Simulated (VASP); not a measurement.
# MnIr (P4/mmm) in VASP: notebook, part 3 of 4

VASP 6.6.1. The steps go on from the part before.

### 4 Single point, PBEsol (volume scaled by 0.85)

Input file INCAR:

```
SYSTEM = MnIr
PREC = Accurate ; ENCUT = 520
EDIFF = 1E-6 ; ISMEAR = -1
SIGMA = 0.03 ; LREAL = .FALSE.
LASPH = .TRUE. ; NELM = 80
ALGO = Normal ; ISIF = 2
LWAVE = .FALSE. ; LCHARG = .FALSE.
GGA = PS ; NBANDS = 18
```

Input file KPOINTS:

```
Automatic mesh
0
G
  14 14 11
  0 0 0
```

Input file POSCAR:

```
MnIr
1.0
    2.5821553063      0.0000000000      0.0000000000
    0.0000000000      2.5821553063      0.0000000000
    0.0000000000      0.0000000000      3.4508981881
Mn Ir
1 1
Direct
    0.5000000000      0.5000000000      0.5000000000
    0.0000000000      0.0000000000      0.0000000000
```

Potentials or basis: VASP PAW PBE potentials, release 64 (Mn_pv, Ir).

On the command line:

```bash
cat potpaw_PBE.64/Mn_pv/POTCAR potpaw_PBE.64/Ir/POTCAR > POTCAR
mpirun -np 1 vasp_std > vasp.out
```

OUTCAR:

```text
SYSTEM = MnIr
   PREC = Accurate
   ENCUT = 520
   EDIFF = 1E-6
   ISMEAR = -1
   LREAL = .FALSE.
   LASPH = .TRUE.
   NELM = 80
   ISIF = 2
   GGA = PS

 ion  position               nearest neighbor table
   1  0.500  0.500  0.500-   2 2.51   2 2.51   2 2.51   2 2.51   2 2.51   2 2.51   2 2.51   2 2.51

   2  0.000  0.000  0.000-   1 2.51   1 2.51   1 2.51   1 2.51   1 2.51   1 2.51   1 2.51   1 2.51

  LATTYP: Found a simple tetragonal cell.
 ALAT       =     2.5821553063
 C/A-ratio  =     1.3364409878

  Lattice vectors:

 A1 = (   2.5821553063,   0.0000000000,   0.0000000000)
 A2 = (   0.0000000000,   2.5821553063,   0.0000000000)
 A3 = (   0.0000000000,   0.0000000000,   3.4508981881)

Analysis of symmetry for initial positions (statically):
=====================================================================
 Subroutine PRICEL returns:
 Original cell was already a primitive cell.

 Routine SETGRP: Setting up the symmetry group for a
 simple tetragonal supercell.

 Subroutine GETGRP returns: Found 16 space group operations
 (whereof 16 operations were pure point group operations)
 out of a pool of 16 trial point group operations.

The static configuration has the point symmetry D_4h.

Analysis of symmetry for dynamics (positions and initial velocities):
=====================================================================
 Subroutine PRICEL returns:
 Original cell was already a primitive cell.

 Routine SETGRP: Setting up the symmetry group for a
 simple tetragonal supercell.

 Subroutine GETGRP returns: Found 16 space group operations
 (whereof 16 operations were pure point group operations)
 out of a pool of 16 trial point group operations.

The dynamic configuration has the point symmetry D_4h.

 Subroutine INISYM returns: Found 16 space group operations
 (whereof 16 operations are pure point group operations),
 and found     1 'primitive' translations

----------------------------------------------------------------------------------------

                                     Primitive cell

  volume of cell :      23.0090

  direct lattice vectors                    reciprocal lattice vectors
     2.582155306  0.000000000  0.000000000     0.387273375  0.000000000  0.000000000
     0.000000000  2.582155306  0.000000000     0.000000000  0.387273375  0.000000000
     0.000000000  0.000000000  3.450898188     0.000000000  0.000000000  0.289779630

  length of vectors
     2.582155306  2.582155306  3.450898188     0.387273375  0.387273375  0.289779630

  position of ions in fractional coordinates (direct lattice)
     0.500000000  0.500000000  0.500000000
     0.000000000  0.000000000  0.000000000

  ion indices of the primitive-cell ions
   primitive index   ion index
                 1           1
                 2           2

----------------------------------------------------------------------------------------

 KPOINTS: Automatic mesh

Automatic generation of k-mesh.
 Grid dimensions read from file:
 generate k-points for:   14   14   11

 Generating k-lattice:

  Cartesian coordinates                     Fractional coordinates (reciprocal lattice)
     0.027662384  0.000000000  0.000000000     0.071428571  0.000000000  0.000000000
     0.000000000  0.027662384  0.000000000     0.000000000  0.071428571  0.000000000
     0.000000000  0.000000000  0.026343603     0.000000000  0.000000000  0.090909091

  Length of vectors
     0.027662384  0.027662384  0.026343603

  Shift w.r.t. Gamma in fractional coordinates (k-lattice)
     0.000000000  0.000000000  0.000000000

 Subroutine IBZKPT returns following result:
 ===========================================

 Found    216 irreducible k-points:

 Following reciprocal coordinates:
            Coordinates               Weight
  0.000000  0.000000  0.000000      1.000000
  0.071429  0.000000  0.000000      4.000000
  0.142857  0.000000  0.000000      4.000000
  0.214286  0.000000  0.000000      4.000000
  0.285714  0.000000  0.000000      4.000000
  0.357143  0.000000  0.000000      4.000000
[... 16 lines left out ...]
  0.285714  0.214286  0.000000      8.000000
  0.357143  0.214286  0.000000      8.000000
 [... further k-points ...]
   k-points           NKPTS =    216   k-points in BZ     NKDIM =    216   number of bands    NBANDS=     18
   number of dos      NEDOS =    301   number of ions     NIONS =      2
   total plane-waves  NPLWV =  11200
   dimension x,y,z NGX =    20 NGY =   20 NGZ =   28
   dimension x,y,z NGXF=    40 NGYF=   40 NGZF=   56
   ions per type =               1   1
   NGX,Y,Z   is equivalent  to a cutoff of  12.88, 12.88, 13.49 a.u.
   NGXF,Y,Z  is equivalent  to a cutoff of  25.75, 25.75, 26.98 a.u.
 SYSTEM =  MnIr
   PREC   = accura    normal or accurate (medium, high low for compatibility)
   ISTART =      0    job   : 0-new  1-cont  2-samecut
   ICHARG =      2    charge: 1-file 2-atom 10-const
   ISPIN  =      1    spin polarized calculation?
   LNONCOLLINEAR =      F non collinear calculations
   LSORBIT =      F    spin-orbit coupling
   LASPH  =      T    aspherical Exc in radial PAW
   ENCUT  =  520.0 eV  38.22 Ry    6.18 a.u.   4.80  4.80  6.42*2*pi/ulx,y,z
   NELM   =     80;   NELMIN=  2; NELMDL= -5     # of ELM steps
   EDIFF  = 0.1E-05   stopping-criterion for ELM
   LREAL  =      F    real-space projection
   EDIFFG = 0.1E-04   stopping-criterion for IOM
   NSW    =      0    number of steps for IOM
   IBRION =     -1    ionic relax: 0-MD 1-quasi-New 2-CG
   NFREE  =      0    steps in history (QN), initial steepest desc. (CG)
   ISIF   =      2    stress and relaxation
   ISYM   =      2    0-nonsym 1-usesym 2-fastsym
   POTIM  = 0.5000    time-step for ionic-motion
   TEBEG  =    0.0;   TEEND  =   0.0 temperature during run
   PSTRESS=    0.0 pullay stress
   NELECT =      22.0000    total number of electrons
   NUPDOWN=      -1.0000    fix difference up-down
   EMIN   =  10.00;   EMAX   =-10.00  energy-range for DOS
   EFERMI =   0.00;   METHOD = LEGACY
   ISMEAR =    -1;   SIGMA  =   0.03  broadening in eV -4-tet -1-fermi 0-gaus
   EFERMI_NEDOS =   21; number of points for ismear=-14 and -15
   IALGO  =     38    algorithm
   IMIX   =      4    mixing-type and parameters
     AMIX     =   0.40;   BMIX     =  1.00
     AMIX_MAG =   1.60;   BMIX_MAG =  1.00
  volume/ion in A,a.u.               =      11.50        77.64
  Fermi-wavevector in a.u.,A,eV,Ry     =   1.612811  3.047771 35.390914  2.601159
  Thomas-Fermi vector in A             =   2.707981
   LORBIT       =      0    0 simple, 1 ext, 2 COOP (PROOUT), +10 PAW based schemes
   GGA     = PS    functional components
   LHFCALC =     F    Hartree Fock is set to
   AEXX    =    0.0000 exact exchange contribution
   IVDW    =     0    specifies the selected vdW correction
   LEPSILON=     F    determine dielectric tensor
   LRPA    =     F    only Hartree local field effects (RPA)
 non-spin polarized calculation
  energy-cutoff  :      520.00
  volume of cell :       23.01
 maximum number of plane-waves:       638
 NGX is ok and might be reduce to    20
   NGX =  9   NGY =  9   NGZ = 13

 number of electron      21.9999984 magnetization

 Free energy of the ion-electron system (eV)
  ---------------------------------------------------
  ext. energy  EPLUGINS =         0.00000000
  ---------------------------------------------------
  free energy    TOTEN  =       -19.64261206 eV

  energy without entropy =      -19.63400864  energy(sigma->0) =      -19.63831035

 E-fermi :  11.5073     XC(G=0): -14.6087

 val. band max:       11.5017621956   @ k =   0.5000   0.0714   0.0000
 cond. band min:      11.5093078697   @ k =   0.3571   0.2857   0.1818
 fundamental gap:      0.0075456741
 Fermi energy:        11.5073111467

 k-point     1 :       0.0000    0.0000    0.0000
  band No.  band energies     occupation
      1     -36.5523      2.00000
      2     -36.3181      2.00000
      3     -36.3181      2.00000
      4       0.8338      2.00000
      5       4.1611      2.00000
      6       4.2473      2.00000
[... 10 lines left out ...]
     17      24.8829      0.00000
     18      25.9846      0.00000

 k-point     2 :       0.0714    0.0000    0.0000
  band No.  band energies     occupation
      1     -36.5515      2.00000
      2     -36.3327      2.00000
      3     -36.3170      2.00000
      4       0.9997      2.00000
      5       4.2509      2.00000
      6       4.3817      2.00000
[... 10 lines left out ...]
     17      25.2413      0.00000
     18      26.0050      0.00000
[... 442 lines left out ...]
 k-point    24 :       0.3571    0.2143    0.0000
  band No.  band energies     occupation
      1     -36.5399      2.00000
      2     -36.5281      2.00000
      3     -36.4075      2.00000
      4       4.5974      2.00000
      5       5.7807      2.00000
      6       6.2045      2.00000
[... 10 lines left out ...]
     17      24.3548      0.00000
     18      25.9429      0.00000

 [... further k-points ...]
[... 5 lines left out ...]
  --------------------------------------------------------------------------------------
  -------------------------------------------------------------------------------------
  Total        3.4962164      3.4962164      4.8541635      0.0000000      0.0000000      0.0000000
  in kB      243.4512602    243.4512602    338.0088839      0.0000000      0.0000000      0.0000000
  external PRESSURE =     274.9704681 kB  Pullay stress =       0.0000000 kB

 VOLUME and BASIS-vectors are now :
 -----------------------------------------------------------------------------
  energy-cutoff  :      520.00
  volume of cell :       23.01
      direct lattice vectors                 reciprocal lattice vectors
     2.582155306  0.000000000  0.000000000     0.387273375  0.000000000  0.000000000
     0.000000000  2.582155306  0.000000000     0.000000000  0.387273375  0.000000000
     0.000000000  0.000000000  3.450898188     0.000000000  0.000000000  0.289779630

 POSITION                                       TOTAL-FORCE (eV/Angst)
 -----------------------------------------------------------------------------------
      1.29108      1.29108      1.72545         0.000000      0.000000      0.000000
      0.00000      0.00000      0.00000         0.000000      0.000000      0.000000
 -----------------------------------------------------------------------------------
    total drift:                               -0.000000      0.000000      0.000000

  FREE ENERGIE OF THE ION-ELECTRON SYSTEM (eV)
  ---------------------------------------------------
  free  energy   TOTEN  =       -19.6426120550 eV

  energy  without entropy=      -19.6340086356  energy(sigma->0) =      -19.63831035
```

Run time: 66 s. Hardware: 1 thread of Intel Xeon Platinum 8488C (Sapphire Rapids), shared host; peak memory 0.21 GiB.

What came out:

```
Free energy            : -19.6426 eV
Pressure               : 27.5 GPa
Band gap on the k mesh : zero (band 11 reaches 13.75 eV, above the bottom of band 12 at 10.86 eV)
```

Caveat: the PAW data sets were made with another functional, which shifts forces and pressure a little; spin-orbit coupling is left out, which moves the levels of the heavy elements. Spin polarisation is off, so any magnetic state and its effect on volume and gap are missing.

(Continued in part 4 of 4.)
